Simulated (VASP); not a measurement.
# Sound and unsound inputs on ZrC, part 2 of 3

Which changes to a sound input spoil a run on ZrC, which are harmless, and which give a warning? All runs use r2SCAN. Left out of this account: 1 further run (self-consistent run: its dispersion library returned no energy). The start is a cell from a database of measured crystal structures.

VASP 6.6.1; r2SCAN; plane waves and PAW (Zr_sv, C).

So far. Step 2 (Reference run): The pressure is 1.90 GPa and the largest force 0.000 eV/Å, so the cell is not at a minimum at these settings.

### 5. Relaxing cell and atoms (r2SCAN), changed input

The start need not lie at this functional's minimum. ISIF = 3 frees volume, shape and positions, and EDIFFG sets the threshold on forces and stress at which the search stops. Some settings are moved from the usual, to see what they do.

Input file INCAR:

```
SYSTEM = ZrC
PREC = Accurate
ENCUT = 300
EDIFF = 1E-06
NELM = 100
ISMEAR = -1
SIGMA = 0.05
LREAL = .FALSE.
ALGO = Normal
METAGGA = R2SCAN
LASPH = .TRUE.
NBANDS = 14
LORBIT = 11
LWAVE = .FALSE.
LCHARG = .FALSE.
KPAR = 2
IBRION = 2
NSW = 60
ISIF = 3
EDIFFG = -0.01
```

Input file POSCAR:

```
ZrC
1.0
    0.0000000000      2.3502110000      2.3502110000
    2.3502110000      0.0000000000      2.3502110000
    2.3502110000      2.3502110000      0.0000000000
Zr C
1 1
Direct
    0.5000000000      0.5000000000      0.5000000000
    0.0000000000      0.0000000000      0.0000000000
```

Input file KPOINTS:

```
Automatic mesh
0
Gamma
10 10 10
0 0 0
```

The projector-augmented-wave data sets are Zr_sv and C (PBE family, release 64).

Command:

```sh
$ mpirun -np 2 vasp_std
```

Output:

```text
[... set-up lines as in an earlier step ...]
 entering main loop
       N       E                     dE             d eps       ncg     rms          rms(c)
DAV:   1     0.401204307639E+02    0.40120E+02   -0.64576E+03  1364   0.776E+02
DAV:   2    -0.388310569114E+02   -0.78951E+02   -0.74400E+02  1712   0.235E+02
DAV:   3    -0.441362455365E+02   -0.53052E+01   -0.52666E+01  2140   0.461E+01
DAV:   4    -0.442593821515E+02   -0.12314E+00   -0.12299E+00  1598   0.551E+00
DAV:   5    -0.442603666904E+02   -0.98454E-03   -0.98452E-03  1754   0.466E-01    0.214E+01
DAV:   6    -0.346379749610E+02    0.96224E+01   -0.72517E+00  1708   0.250E+01    0.581E+00
DAV:   7    -0.347499585949E+02   -0.11198E+00   -0.29000E-01  1388   0.432E+00    0.404E+00
DAV:   8    -0.347755599138E+02   -0.25601E-01   -0.10550E-01  1444   0.311E+00    0.201E+00
DAV:   9    -0.347731830419E+02    0.23769E-02   -0.10764E-02  1604   0.951E-01    0.666E-01
DAV:  10    -0.347731290543E+02    0.53988E-04   -0.13249E-03  1564   0.385E-01    0.126E-01
DAV:  11    -0.347732291831E+02   -0.10013E-03   -0.27902E-04  1872   0.153E-01    0.402E-02
DAV:  12    -0.347732269607E+02    0.22224E-05   -0.43697E-06  1540   0.205E-02    0.204E-02
DAV:  13    -0.347732192913E+02    0.76694E-05   -0.43997E-06  1484   0.232E-02    0.323E-03
DAV:  14    -0.347732172299E+02    0.20614E-05   -0.18997E-07   694   0.412E-03    0.193E-03
DAV:  15    -0.347732153632E+02    0.18667E-05   -0.60480E-08   664   0.241E-03    0.531E-04
DAV:  16    -0.347732157008E+02   -0.33760E-06   -0.17177E-08   676   0.890E-04
   1 F= -.34773216E+02 E0= -.34772179E+02  d E =-.347732E+02
 curvature:   0.00 expect dE= 0.000E+00 dE for cont linesearch  0.000E+00
 trial: gam= 0.00000 g(F)=  0.390E-59 g(S)=  0.304E-01 ort = 0.000E+00 (trialstep = 0.100E+01)
 search vector abs. value=  0.304E-01
 bond charge predicted
       N       E                     dE             d eps       ncg     rms          rms(c)
DAV:   1    -0.349321694685E+02   -0.15895E+00   -0.68093E+00  1436   0.272E+01    0.582E+00
DAV:   2    -0.347831331356E+02    0.14904E+00   -0.39035E-01  1472   0.690E+00    0.171E+00
DAV:   3    -0.347517127472E+02    0.31420E-01   -0.15357E-01  1902   0.320E+00    0.656E-01
DAV:   4    -0.347550182224E+02   -0.33055E-02   -0.29214E-03  1686   0.462E-01    0.239E-01
DAV:   5    -0.347564066699E+02   -0.13884E-02   -0.22089E-03  2040   0.307E-01    0.232E-01
DAV:   6    -0.347576181239E+02   -0.12115E-02   -0.14782E-03  1930   0.173E-01    0.380E-02
DAV:   7    -0.347575669021E+02    0.51222E-04   -0.36592E-05  1766   0.480E-02    0.193E-02
DAV:   8    -0.347575846659E+02   -0.17764E-04   -0.68882E-06  1722   0.290E-02    0.582E-03
DAV:   9    -0.347575806601E+02    0.40057E-05   -0.61134E-07   790   0.969E-03    0.259E-03
DAV:  10    -0.347575787983E+02    0.18618E-05   -0.67940E-08   694   0.281E-03    0.151E-03
DAV:  11    -0.347575806873E+02   -0.18890E-05   -0.15614E-08   682   0.151E-03    0.125E-04
DAV:  12    -0.347575805947E+02    0.92618E-07   -0.29285E-09   658   0.481E-04
   2 F= -.34757581E+02 E0= -.34756599E+02  d E =0.156351E-01
 trial-energy change:    0.015635  1 .order    0.016213   -0.030404    0.062830
 step:   0.3344(harm=  0.3261)  dis= 0.00000  next Energy=   -34.778321 (dE=-0.510E-02)
 bond charge predicted
       N       E                     dE             d eps       ncg     rms          rms(c)
DAV:   1    -0.348505469866E+02   -0.92966E-01   -0.29840E+00  1412   0.183E+01    0.374E+00
DAV:   2    -0.347910369669E+02    0.59510E-01   -0.20425E-01  1550   0.486E+00    0.115E+00
DAV:   3    -0.347760194239E+02    0.15018E-01   -0.62116E-02  1974   0.200E+00    0.331E-01
DAV:   4    -0.347773788871E+02   -0.13595E-02   -0.14755E-03  1976   0.287E-01    0.180E-01
DAV:   5    -0.347781704530E+02   -0.79157E-03   -0.10877E-03  1938   0.182E-01    0.116E-01
DAV:   6    -0.347783870114E+02   -0.21656E-03   -0.35748E-04  2092   0.831E-02    0.255E-02
DAV:   7    -0.347783815888E+02    0.54226E-05   -0.76070E-06  1448   0.283E-02    0.696E-03
DAV:   8    -0.347783888471E+02   -0.72583E-05   -0.15831E-06  1306   0.678E-03    0.354E-03
DAV:   9    -0.347783919459E+02   -0.30988E-05   -0.14131E-07   748   0.357E-03    0.119E-03
DAV:  10    -0.347783932721E+02   -0.13261E-05   -0.40202E-08   694   0.181E-03    0.164E-04
DAV:  11    -0.347783932626E+02    0.94983E-08   -0.96419E-09   688   0.724E-04
   3 F= -.34778393E+02 E0= -.34777360E+02  d E =-.517756E-02
 curvature:  -0.16 expect dE=-0.401E-06 dE for cont linesearch -0.401E-06
 trial: gam=-0.00891 g(F)=  0.523E-60 g(S)=  0.246E-05 ort = 0.273E-03 (trialstep = 0.867E+00)
 search vector abs. value=  0.299E-09
 reached required accuracy - stopping structural energy minimisation
```

The job ended after 64 s (2 MPI ranks of AMD EPYC 7R43, shared host; peak memory 0.21 GiB; 2.1 min of CPU time).

OUTCAR, selected parts (step 5):

```text
The static configuration has the point symmetry O_h .

 Found     47 irreducible k-points:

   dimension x,y,z NGX =    20 NGY =   20 NGZ =   20
   dimension x,y,z NGXF=    40 NGYF=   40 NGZF=   40

   ENCUT  =  300.0 eV  22.05 Ry    4.70 a.u.   4.69  4.69  4.69*2*pi/ulx,y,z

   NELECT =      16.0000    total number of electrons

 E-fermi :   9.8522

 k-point     1 :       0.0000    0.0000    0.0000
  band No.  band energies     occupation
      1     -39.9021      2.00000
      2     -16.9033      2.00000
      3     -16.9033      2.00000
      4     -16.9033      2.00000
      5      -2.2902      2.00000
      6      10.7480      0.00000
      7      10.7480      0.00000
      8      10.7480      0.00000
      9      11.1631      0.00000
     10      11.1631      0.00000
    ...

 k-point     2 :       0.1000    0.0000    0.0000
  band No.  band energies     occupation
    ...
      4     -16.9106      2.00000
      5      -2.0529      2.00000
      6       9.4718      1.99901
      7       9.7226      1.86056
      8       9.7226      1.86055
      9      11.5336      0.00000
     10      11.5336      0.00000
     11      11.9534      0.00000
     12      14.0254      0.00000
     13      14.0254      0.00000
    ...

  Total       -0.0058266     -0.0058266     -0.0058266      0.0000000      0.0000000     -0.0000000
  in kB       -0.3652640     -0.3652640     -0.3652640      0.0000000      0.0000000     -0.0000000
  external PRESSURE =      -0.3652640 kB  Pullay stress =       0.0000000 kB

  energy-cutoff  :      300.00
  volume of cell :       25.56
      direct lattice vectors                 reciprocal lattice vectors
     0.000000000  2.337923722  2.337923722    -0.213864976  0.213864976  0.213864976
     2.337923722  0.000000000  2.337923722     0.213864976 -0.213864976  0.213864976
     2.337923722  2.337923722  0.000000000     0.213864976  0.213864976 -0.213864976

 POSITION                                       TOTAL-FORCE (eV/Angst)
 -----------------------------------------------------------------------------------
      2.33792      2.33792      2.33792         0.000000     -0.000000     -0.000000
      0.00000      0.00000      0.00000        -0.000000      0.000000      0.000000
 -----------------------------------------------------------------------------------
    total drift:                                0.000000      0.000000      0.000000

  FREE ENERGIE OF THE ION-ELECTRON SYSTEM (eV)
  ---------------------------------------------------
  free  energy   TOTEN  =       -34.7783932626 eV

  energy  without entropy=      -34.7763275044  energy(sigma->0) =      -34.77736038

 reached required accuracy - stopping structural energy minimisation

 total charge
# of ion       s       p       d       tot
------------------------------------------
    1        2.172   6.049   1.596   9.818
    2        0.890   1.510   0.000   2.400
--------------------------------------------------
tot          3.062   7.559   1.596  12.218

[... 5 parts as in an earlier step ...]

[... 5 further parts left out ...]
```

CONTCAR:

```
ZrC
   1.00000000000000
     0.0000000000000000    2.3379237220205624    2.3379237220205624
     2.3379237220205624    0.0000000000000000    2.3379237220205624
     2.3379237220205624    2.3379237220205624    0.0000000000000000
  Zr              C
     1     1
Direct
     0.5000000000000000    0.5000000000000000    0.5000000000000000
     0.0000000000000000    0.0000000000000000    0.0000000000000000
```

The run converged; its settings lie outside those of the reference runs, so its numbers are set aside.

Settings moved from the usual: ENCUT = 300.

The cutoff falls from 520 to 300 eV, which shrinks the basis; the stress suffers most (Pulay stress), and PAW energies need not rise evenly as the basis shrinks.

### 6. Relaxing cell and atoms (r2SCAN), changed input, try 2

This run is made with a changed input; what comes of it follows.

Input file INCAR:

```
SYSTEM = ZrC
PREC = Accurate
ENCUT = 520
EDIFF = 1E-06
NELM = 96
ISMEAR = -1
SIGMA = 0.05
LREAL = .FALSE.
ALGO = Normal
METAGGA = R2SCAN
LASPH = .TRUE.
NBANDS = 14
LORBIT = 11
LWAVE = .FALSE.
LCHARG = .FALSE.
KPAR = 2
IBRION = 3
NSW = 30
ISIF = 3
EDIFFG = -0.01
POTIM = 5
```

POSCAR is that of step 5.

KPOINTS is that of step 5.

Command:

```sh
$ mpirun -np 2 vasp_std
```

Output:

```text
[... set-up lines as in an earlier step ...]
 entering main loop
       N       E                     dE             d eps       ncg     rms          rms(c)
[... 14 cycles as in an earlier step ...]
   1 F= -.34722294E+02 E0= -.34721220E+02  d E =-.347223E+02
quench:  g(F)=  0.241E-57 g(S)=  0.685E-01 dE (1.order)=-0.137E+00
[...]
N       E                     dE             d eps       ncg     rms          rms(c)
DAV:   1    -0.482679708074E+02   -0.13546E+02   -0.49464E+02  1340   0.226E+02    0.470E+01
DAV:   2    -0.405380480292E+02    0.77299E+01   -0.10007E+02  1670   0.904E+01    0.312E+01
DAV:   3    -0.314349541648E+02    0.91031E+01   -0.16924E+01  1722   0.231E+01    0.203E+01
DAV:   4    -0.320243587332E+02   -0.58940E+00   -0.26930E+00  1766   0.995E+00    0.108E+01
[...]
DAV:  11    -0.323499501486E+02   -0.12218E-05   -0.20573E-06  1562   0.135E-02    0.212E-03
DAV:  12    -0.323499491446E+02    0.10040E-05   -0.22958E-07   748   0.365E-03    0.541E-04
DAV:  13    -0.323499489070E+02    0.23763E-06   -0.48533E-08   676   0.163E-03
   2 F= -.32349949E+02 E0= -.32348729E+02  d E =0.237235E+01
quench:  g(F)=  0.102E-57 g(S)=  0.738E+02 dE (1.order)=-0.143E+03
[...]
-----------------------------------------------------------------------------
|                                                                             |
|     EEEEEEE  RRRRRR   RRRRRR   OOOOOOO  RRRRRR      ###     ###     ###     |
|     E        R     R  R     R  O     O  R     R     ###     ###     ###     |
|     E        R     R  R     R  O     O  R     R     ###     ###     ###     |
|     EEEEE    RRRRRR   RRRRRR   O     O  RRRRRR       #       #       #      |
|     E        R   R    R   R    O     O  R   R                               |
|     E        R    R   R    R   O     O  R    R      ###     ###     ###     |
|     EEEEEEE  R     R  R     R  OOOOOOO  R     R     ###     ###     ###     |
|                                                                             |
|     Orbital orthonormalization failed in the inversion of matrix            |
|     LAPACK: Routine ZPOTRF failed! kpoint: 1 spin: 1                        |
|                                                                             |
|     Possible solutions for this issue are:                                  |
|     - Please check whether the atoms are too close to each other.           |
|     - Decreasing POTIM might help during relaxations or MDs.                |
|     - Deleting CHGCAR or WAVECAR if incompatible with the structure.        |
|     - Try calculating without symmetrizing (ISYM = 0 or ISYM = -1).         |
|     - As last resort: using a different PAW for some of the atoms.          |
|                                                                             |
|       ---->  I REFUSE TO CONTINUE WITH THIS SICK JOB ... BYE!!! <----       |
|                                                                             |
 -----------------------------------------------------------------------------

1
1
```

Run time: 1.8 min. Hardware: 2 MPI ranks.

The run ended with an error.

VASP's message: “Orbital orthonormalization failed in the inversion of matrix LAPACK: Routine ZPOTRF failed! kpoint: 1 spin: 1”. No number of this run is used.

The fault in the input: ionic step far too long (POTIM = 5.0 and IBRION = 3). Lower POTIM, or use IBRION = 2.

### 7. Total energy, forces and stress (r2SCAN), changed input, try 2

A single point gives energy, forces and stress at these settings. Some settings are moved from the usual, to see what they do.

Input file INCAR:

```
SYSTEM = ZrC
PREC = Accurate
ENCUT = 520
EDIFF = 1E-06
NELM = 100
ISMEAR = -1
SIGMA = 0.2
LREAL = .FALSE.
ALGO = Normal
METAGGA = R2SCAN
LASPH = .TRUE.
NBANDS = 14
LORBIT = 11
LWAVE = .FALSE.
LCHARG = .FALSE.
KPAR = 2
ISIF = 2
LMAXMIX = 4
```

POSCAR is that of step 6.

KPOINTS is that of step 6.

Command:

```sh
$ mpirun -np 2 vasp_std
```

Output:

```text
[... set-up lines as in an earlier step ...]
 entering main loop
       N       E                     dE             d eps       ncg     rms          rms(c)
DAV:   1     0.832721153319E+02    0.83272E+02   -0.88915E+03  1316   0.119E+03
DAV:   2    -0.366684496081E+02   -0.11994E+03   -0.11283E+03  1658   0.310E+02
DAV:   3    -0.441882575608E+02   -0.75198E+01   -0.74436E+01  2316   0.616E+01
DAV:   4    -0.443543888891E+02   -0.16613E+00   -0.16595E+00  1550   0.681E+00
DAV:   5    -0.443569184304E+02   -0.25295E-02   -0.25294E-02  1740   0.647E-01    0.225E+01
DAV:   6    -0.345879709255E+02    0.97689E+01   -0.77075E+00  1722   0.264E+01    0.600E+00
DAV:   7    -0.347156476244E+02   -0.12768E+00   -0.31058E-01  1376   0.474E+00    0.431E+00
DAV:   8    -0.347441042195E+02   -0.28457E-01   -0.11970E-01  1480   0.342E+00    0.204E+00
DAV:   9    -0.347408345534E+02    0.32697E-02   -0.13088E-02  1556   0.115E+00    0.525E-01
DAV:  10    -0.347410416311E+02   -0.20708E-03   -0.17433E-03  1618   0.451E-01    0.656E-02
DAV:  11    -0.347410954113E+02   -0.53780E-04   -0.17430E-04  1834   0.129E-01    0.345E-02
DAV:  12    -0.347410867373E+02    0.86740E-05   -0.10055E-05  1568   0.361E-02    0.235E-02
DAV:  13    -0.347410863478E+02    0.38946E-06   -0.39492E-06  1418   0.211E-02
   1 F= -.34741086E+02 E0= -.34719791E+02  d E =-.425906E-01
```

It took 45 s on 2 MPI ranks; peak memory 0.27 GiB; 88 s of CPU time.

OUTCAR, selected parts (step 7):

```text
   NELECT =      16.0000    total number of electrons

 E-fermi :   9.6660

 k-point     1 :       0.0000    0.0000    0.0000
  band No.  band energies     occupation
      1     -40.1731      2.00000
      2     -17.1752      2.00000
      3     -17.1752      2.00000
      4     -17.1752      2.00000
      5      -2.3942      2.00000
      6      10.5665      0.02192
      7      10.5665      0.02192
      8      10.5665      0.02192
      9      10.9637      0.00304
     10      10.9637      0.00304
    ...

  Total        0.3129282      0.3129282      0.3129282     -0.0000000     -0.0000000      0.0000000
  in kB       19.3110012     19.3110012     19.3110012     -0.0000000     -0.0000000      0.0000000
  external PRESSURE =      19.3110012 kB  Pullay stress =       0.0000000 kB

  FREE ENERGIE OF THE ION-ELECTRON SYSTEM (eV)
  ---------------------------------------------------
  free  energy   TOTEN  =       -34.7410863478 eV

  energy  without entropy=      -34.6984957137  energy(sigma->0) =      -34.71979103

[... 9 parts as in an earlier step ...]

[... 9 further parts left out ...]
```

LMAXMIX acts on the way to self-consistency or on speed; a fully converged result doesn't depend on them, though slow mixing can meet EDIFF with the stress still off.

This step gave:

| Item | Value |
| --- | --- |
| SCF cycles | 13 |
| free energy (TOTEN) | -34.74 eV |
| Fermi energy | 9.666 eV |
| pressure | 1.931 GPa |

Against the reference run the energy at zero smearing moves by +0.71 meV an atom and the pressure by +0.03 GPa.

[end of part 2 of 3]

[Lines on the potential files, build, host, timing and source positions are cut from VASP's logs without a mark.]

[Logs are printed without paths, hosts, clocks, repeated set-up lines and the standing remarks that a program may print on its own settings, such as how far it seeks lower states.]

[Hosts, paths, dates, database ids (printed as entryN), source tags and the programs' standing remarks are cut or masked in the printed files.]

[A measured line is paired with the nearest computed mode of its activity, which favours agreement.]

[In band tables of VASP the shares of atoms and orbitals are scaled to a sum of 1 inside the atoms' spheres.]
